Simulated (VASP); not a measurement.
# Mo2C (Pbcn) in VASP: a series of runs, part 2 of 2

VASP 6.6.1. Earlier steps stand in the parts before.

**4. Relaxation of cell and atoms, PBE**

Input file INCAR:

```
SYSTEM = Mo2C
  ALGO = Normal
  EDIFF = 1E-6
  EDIFFG = -0.01
  ENCUT = 300
  GGA = PE
  IBRION = 2
  ISIF = 3
  ISMEAR = 1
  KPAR = 4
  LASPH = .TRUE.
  LCHARG = .FALSE.
  LREAL = .FALSE.
  LWAVE = .FALSE.
  NELM = 80
  NSW = 90
  PREC = Accurate
  SIGMA = 0.1
```

Input file KPOINTS:

```
k-points
0
G
  4 3 4
  0 0 0
```

Input file POSCAR:

```
Mo2C
1.0
    4.7350000000      0.0000000000      0.0000000000
    0.0000000000      6.0250000000      0.0000000000
    0.0000000000      0.0000000000      5.2100000000
Mo C
8 4
Direct
    0.2450000000      0.1250000000      0.0830000000
    0.2550000000      0.3750000000      0.5830000000
    0.7450000000      0.3750000000      0.9170000000
    0.7550000000      0.1250000000      0.4170000000
    0.7550000000      0.8750000000      0.9170000000
    0.7450000000      0.6250000000      0.4170000000
    0.2550000000      0.6250000000      0.0830000000
    0.2450000000      0.8750000000      0.5830000000
    0.0000000000      0.3750000000      0.2500000000
    0.5000000000      0.1250000000      0.7500000000
    0.0000000000      0.6250000000      0.7500000000
    0.5000000000      0.8750000000      0.2500000000
```

Potentials or basis: VASP PAW PBE potentials, release 64 (Mo_sv, C_s).

On the command line:

```bash
cat potpaw_PBE.64/Mo_sv/POTCAR potpaw_PBE.64/C_s/POTCAR > POTCAR
mpirun -np 4 vasp_std > vasp.out
```

OUTCAR:

```text
SYSTEM = Mo2C
   EDIFF = 1E-6
   EDIFFG = -0.01
   ENCUT = 300
   GGA = PE
   IBRION = 2
   ISIF = 3
   ISMEAR = 1
   LASPH = .TRUE.
   LREAL = .FALSE.
   NELM = 80
   NSW = 90
   PREC = Accurate

 ion  position               nearest neighbor table
   1  0.245  0.125  0.083-   9 2.09  10 2.11  12 2.12   5 2.90   4 2.90   3 2.94   3 2.94   5 2.97
                             4 2.98   8 3.01   8 3.01   2 3.01   2 3.01   7 3.01   7 3.01
   2  0.255  0.375  0.583-  10 2.09   9 2.11  11 2.12   6 2.90   3 2.90   4 2.94   4 2.94   6 2.97
                             3 2.98   7 3.01   7 3.01   1 3.01   1 3.01   8 3.01   8 3.01
   3  0.745  0.375  0.917-  10 2.09   9 2.11  11 2.12   7 2.90   2 2.90   1 2.94   1 2.94   7 2.97
                             2 2.98   6 3.01   6 3.01   4 3.01   4 3.01   5 3.01   5 3.01
   4  0.755  0.125  0.417-   9 2.09  10 2.11  12 2.12   8 2.90   1 2.90   2 2.94   2 2.94   8 2.97
                             1 2.98   5 3.01   5 3.01   3 3.01   3 3.01   6 3.01   6 3.01
   5  0.755  0.875  0.917-  11 2.09  12 2.11  10 2.12   1 2.90   8 2.90   7 2.94   7 2.94   1 2.97
                             8 2.98   4 3.01   4 3.01   6 3.01   6 3.01   3 3.01   3 3.01
   6  0.745  0.625  0.417-  12 2.09  11 2.11   9 2.12   2 2.90   7 2.90   8 2.94   8 2.94   2 2.97
                             7 2.98   3 3.01   3 3.01   5 3.01   5 3.01   4 3.01   4 3.01
   7  0.255  0.625  0.083-  12 2.09  11 2.11   9 2.12   3 2.90   6 2.90   5 2.94   5 2.94   3 2.97
                             6 2.98   2 3.01   2 3.01   8 3.01   8 3.01   1 3.01   1 3.01
   8  0.245  0.875  0.583-  11 2.09  12 2.11  10 2.12   4 2.90   5 2.90   6 2.94   6 2.94   4 2.97
                             5 2.98   1 3.01   1 3.01   7 3.01   7 3.01   2 3.01   2 3.01
   9  0.000  0.375  0.250-   1 2.09   4 2.09   3 2.11   2 2.11   6 2.12   7 2.12
  10  0.500  0.125  0.750-   2 2.09   3 2.09   1 2.11   4 2.11   5 2.12   8 2.12
  11  0.000  0.625  0.750-   5 2.09   8 2.09   7 2.11   6 2.11   2 2.12   3 2.12
  12  0.500  0.875  0.250-   6 2.09   7 2.09   5 2.11   8 2.11   1 2.12   4 2.12

  LATTYP: Found a simple orthorhombic cell.
 ALAT       =     4.7350000000
 B/A-ratio  =     1.1003167899
 C/A-ratio  =     1.2724392819

  Lattice vectors:

 A1 = (  -4.7350000000,   0.0000000000,   0.0000000000)
 A2 = (   0.0000000000,   0.0000000000,   5.2100000000)
 A3 = (   0.0000000000,   6.0250000000,   0.0000000000)

Analysis of symmetry for initial positions (statically):
=====================================================================
 Subroutine PRICEL returns:
 Original cell was already a primitive cell.

 Routine SETGRP: Setting up the symmetry group for a
 simple orthorhombic supercell.

 Subroutine GETGRP returns: Found  8 space group operations
 (whereof  2 operations were pure point group operations)
 out of a pool of  8 trial point group operations.

The static configuration has the point symmetry S_2 .
 The point group associated with its full space group is D_2h.

Analysis of symmetry for dynamics (positions and initial velocities):
=====================================================================
 Subroutine PRICEL returns:
 Original cell was already a primitive cell.

 Routine SETGRP: Setting up the symmetry group for a
 simple orthorhombic supercell.

 Subroutine GETGRP returns: Found  8 space group operations
 (whereof  2 operations were pure point group operations)
 out of a pool of  8 trial point group operations.

The dynamic configuration has the point symmetry S_2 .
 The point group associated with its full space group is D_2h.

 Subroutine INISYM returns: Found  8 space group operations
 (whereof  2 operations are pure point group operations),
 and found     1 'primitive' translations

----------------------------------------------------------------------------------------

                                     Primitive cell

[... 92 lines left out ...]
   NGXF,Y,Z  is equivalent  to a cutoff of  19.66, 19.87, 19.15 a.u.
 SYSTEM =  Mo2C
   PREC   = accura    normal or accurate (medium, high low for compatibility)
   ISTART =      0    job   : 0-new  1-cont  2-samecut
   ICHARG =      2    charge: 1-file 2-atom 10-const
   ISPIN  =      1    spin polarized calculation?
   LNONCOLLINEAR =      F non collinear calculations
   LSORBIT =      F    spin-orbit coupling
   LASPH  =      T    aspherical Exc in radial PAW
   ENCUT  =  300.0 eV  22.05 Ry    4.70 a.u.   6.69  8.51  7.36*2*pi/ulx,y,z
   NELM   =     80;   NELMIN=  2; NELMDL= -5     # of ELM steps
   EDIFF  = 0.1E-05   stopping-criterion for ELM
   LREAL  =      F    real-space projection
   EDIFFG = -.1E-01   stopping-criterion for IOM
   NSW    =     90    number of steps for IOM
   IBRION =      2    ionic relax: 0-MD 1-quasi-New 2-CG
   NFREE  =      1    steps in history (QN), initial steepest desc. (CG)
   ISIF   =      3    stress and relaxation
   ISYM   =      2    0-nonsym 1-usesym 2-fastsym
   POTIM  = 0.5000    time-step for ionic-motion
   TEBEG  =    0.0;   TEEND  =   0.0 temperature during run
   PSTRESS=    0.0 pullay stress
   NELECT =     128.0000    total number of electrons
   NUPDOWN=      -1.0000    fix difference up-down
   EMIN   =  10.00;   EMAX   =-10.00  energy-range for DOS
   EFERMI =   0.00;   METHOD = LEGACY
   ISMEAR =     1;   SIGMA  =   0.10  broadening in eV -4-tet -1-fermi 0-gaus
   EFERMI_NEDOS =   21; number of points for ismear=-14 and -15
   IALGO  =     38    algorithm
   IMIX   =      4    mixing-type and parameters
     AMIX     =   0.40;   BMIX     =  1.00
     AMIX_MAG =   1.60;   BMIX_MAG =  1.00
  volume/ion in A,a.u.               =      12.39        83.59
  Fermi-wavevector in a.u.,A,eV,Ry     =   1.557542  2.943329 33.006898  2.425939
  Thomas-Fermi vector in A             =   2.661178
   LORBIT       =      0    0 simple, 1 ext, 2 COOP (PROOUT), +10 PAW based schemes
   GGA     = PE    functional components
   LHFCALC =     F    Hartree Fock is set to
   AEXX    =    0.0000 exact exchange contribution
   IVDW    =     0    specifies the selected vdW correction
   LEPSILON=     F    determine dielectric tensor
   LRPA    =     F    only Hartree local field effects (RPA)
 conjugate gradient relaxation of ions
 non-spin polarized calculation
 Methfessel and Paxton  Order N= 1 SIGMA  =   0.10
  energy-cutoff  :      300.00
  volume of cell :      148.63
 maximum number of plane-waves:      1774
 NGX is ok and might be reduce to    28
   NGX = 13   NGY = 17   NGZ = 15

--------------------------------------- Ionic step        1  -------------------------------------------

 number of electron     127.9999995 magnetization

 Free energy of the ion-electron system (eV)
  ---------------------------------------------------
  ext. energy  EPLUGINS =         0.00000000
  ---------------------------------------------------
  free energy    TOTEN  =      -125.94763225 eV

  energy without entropy =     -125.94729721  energy(sigma->0) =     -125.94752057

------------------------ aborting loop because EDIFF is reached ----------------------------------------

  FORCE on cell =-STRESS in cart. coord.  units (eV):
  Direction    XX          YY          ZZ          XY          YZ          ZX
  --------------------------------------------------------------------------------------
  -------------------------------------------------------------------------------------
  Total        1.9560539      4.4606740      2.1195503      0.0000000      0.0000000     -0.0000000
  in kB       21.0851475     48.0835259     22.8475452      0.0000000      0.0000000     -0.0000000
  external PRESSURE =      30.6720729 kB  Pullay stress =       0.0000000 kB
[... 119 lines left out ...]
  FREE ENERGIE OF THE ION-ELECTRON SYSTEM (eV)
  ---------------------------------------------------
  free  energy   TOTEN  =      -126.0210197914 eV

  energy  without entropy=     -126.0192717558  energy(sigma->0) =     -126.02043711

[... ionic steps 4 to 9 ...]

--------------------------------------- Ionic step       10  -------------------------------------------

 number of electron     127.9999976 magnetization

------------------------ aborting loop because EDIFF is reached ----------------------------------------
[... 87 lines left out ...]
--------------------------------------- Ionic step       12  -------------------------------------------

 number of electron     127.9999976 magnetization

 Free energy of the ion-electron system (eV)
  ---------------------------------------------------
  ext. energy  EPLUGINS =         0.00000000
  ---------------------------------------------------
  free energy    TOTEN  =      -126.04902927 eV

  energy without entropy =     -126.04931265  energy(sigma->0) =     -126.04912373

 E-fermi :  12.2778     XC(G=0): -13.2688

 val. band max:       12.2756056812   @ k =   0.0000   0.3333   0.0000
 cond. band min:      12.3178636534   @ k =   0.5000   0.3333   0.2500
 fundamental gap:      0.0422579721
 Fermi energy:        12.2777856957

 k-point     1 :       0.0000    0.0000    0.0000
  band No.  band energies     occupation
      1     -49.1521      2.00000
      2     -49.0380      2.00000
      3     -49.0376      2.00000
      4     -49.0253      2.00000
      5     -49.0014      2.00000
      6     -48.9875      2.00000
[... 1450 lines left out ...]
  FREE ENERGIE OF THE ION-ELECTRON SYSTEM (eV)
  ---------------------------------------------------
  free  energy   TOTEN  =      -126.0490292700 eV

  energy  without entropy=     -126.0493126505  energy(sigma->0) =     -126.04912373

 reached required accuracy - stopping structural energy minimisation
```

It took 1.7 min on 4 MPI ranks of Intel Xeon 6975P-C (Granite Rapids), shared host; peak memory 0.21 GiB.

The run converged, but some of its settings lie outside the range that counts as converged, so its numbers aren't taken as properties of the crystal.

Results:

```
Free energy                            : -126.0490 eV
Relaxed volume                         : 12.52 Å³/atom
Relaxed cell                           : a = 4.717 Å, b = 6.080 Å, c = 5.237 Å, α = 90.00°, β = 90.00°, γ = 90.00°
Space group after relaxing (to 0.05 Å) : Pbcn (No. 60)
Energy gained by relaxing              : 8.4 meV/atom
Ionic steps                            : 12
Largest force after relaxing           : 0.005 eV/Å
Band gap on the k mesh                 : none (metal or under the smearing width)
```

Caveat: the cutoff is under 1.25 times the usual one of these potentials, so pressure, stress and relaxed cells hold a basis-set (Pulay) error.
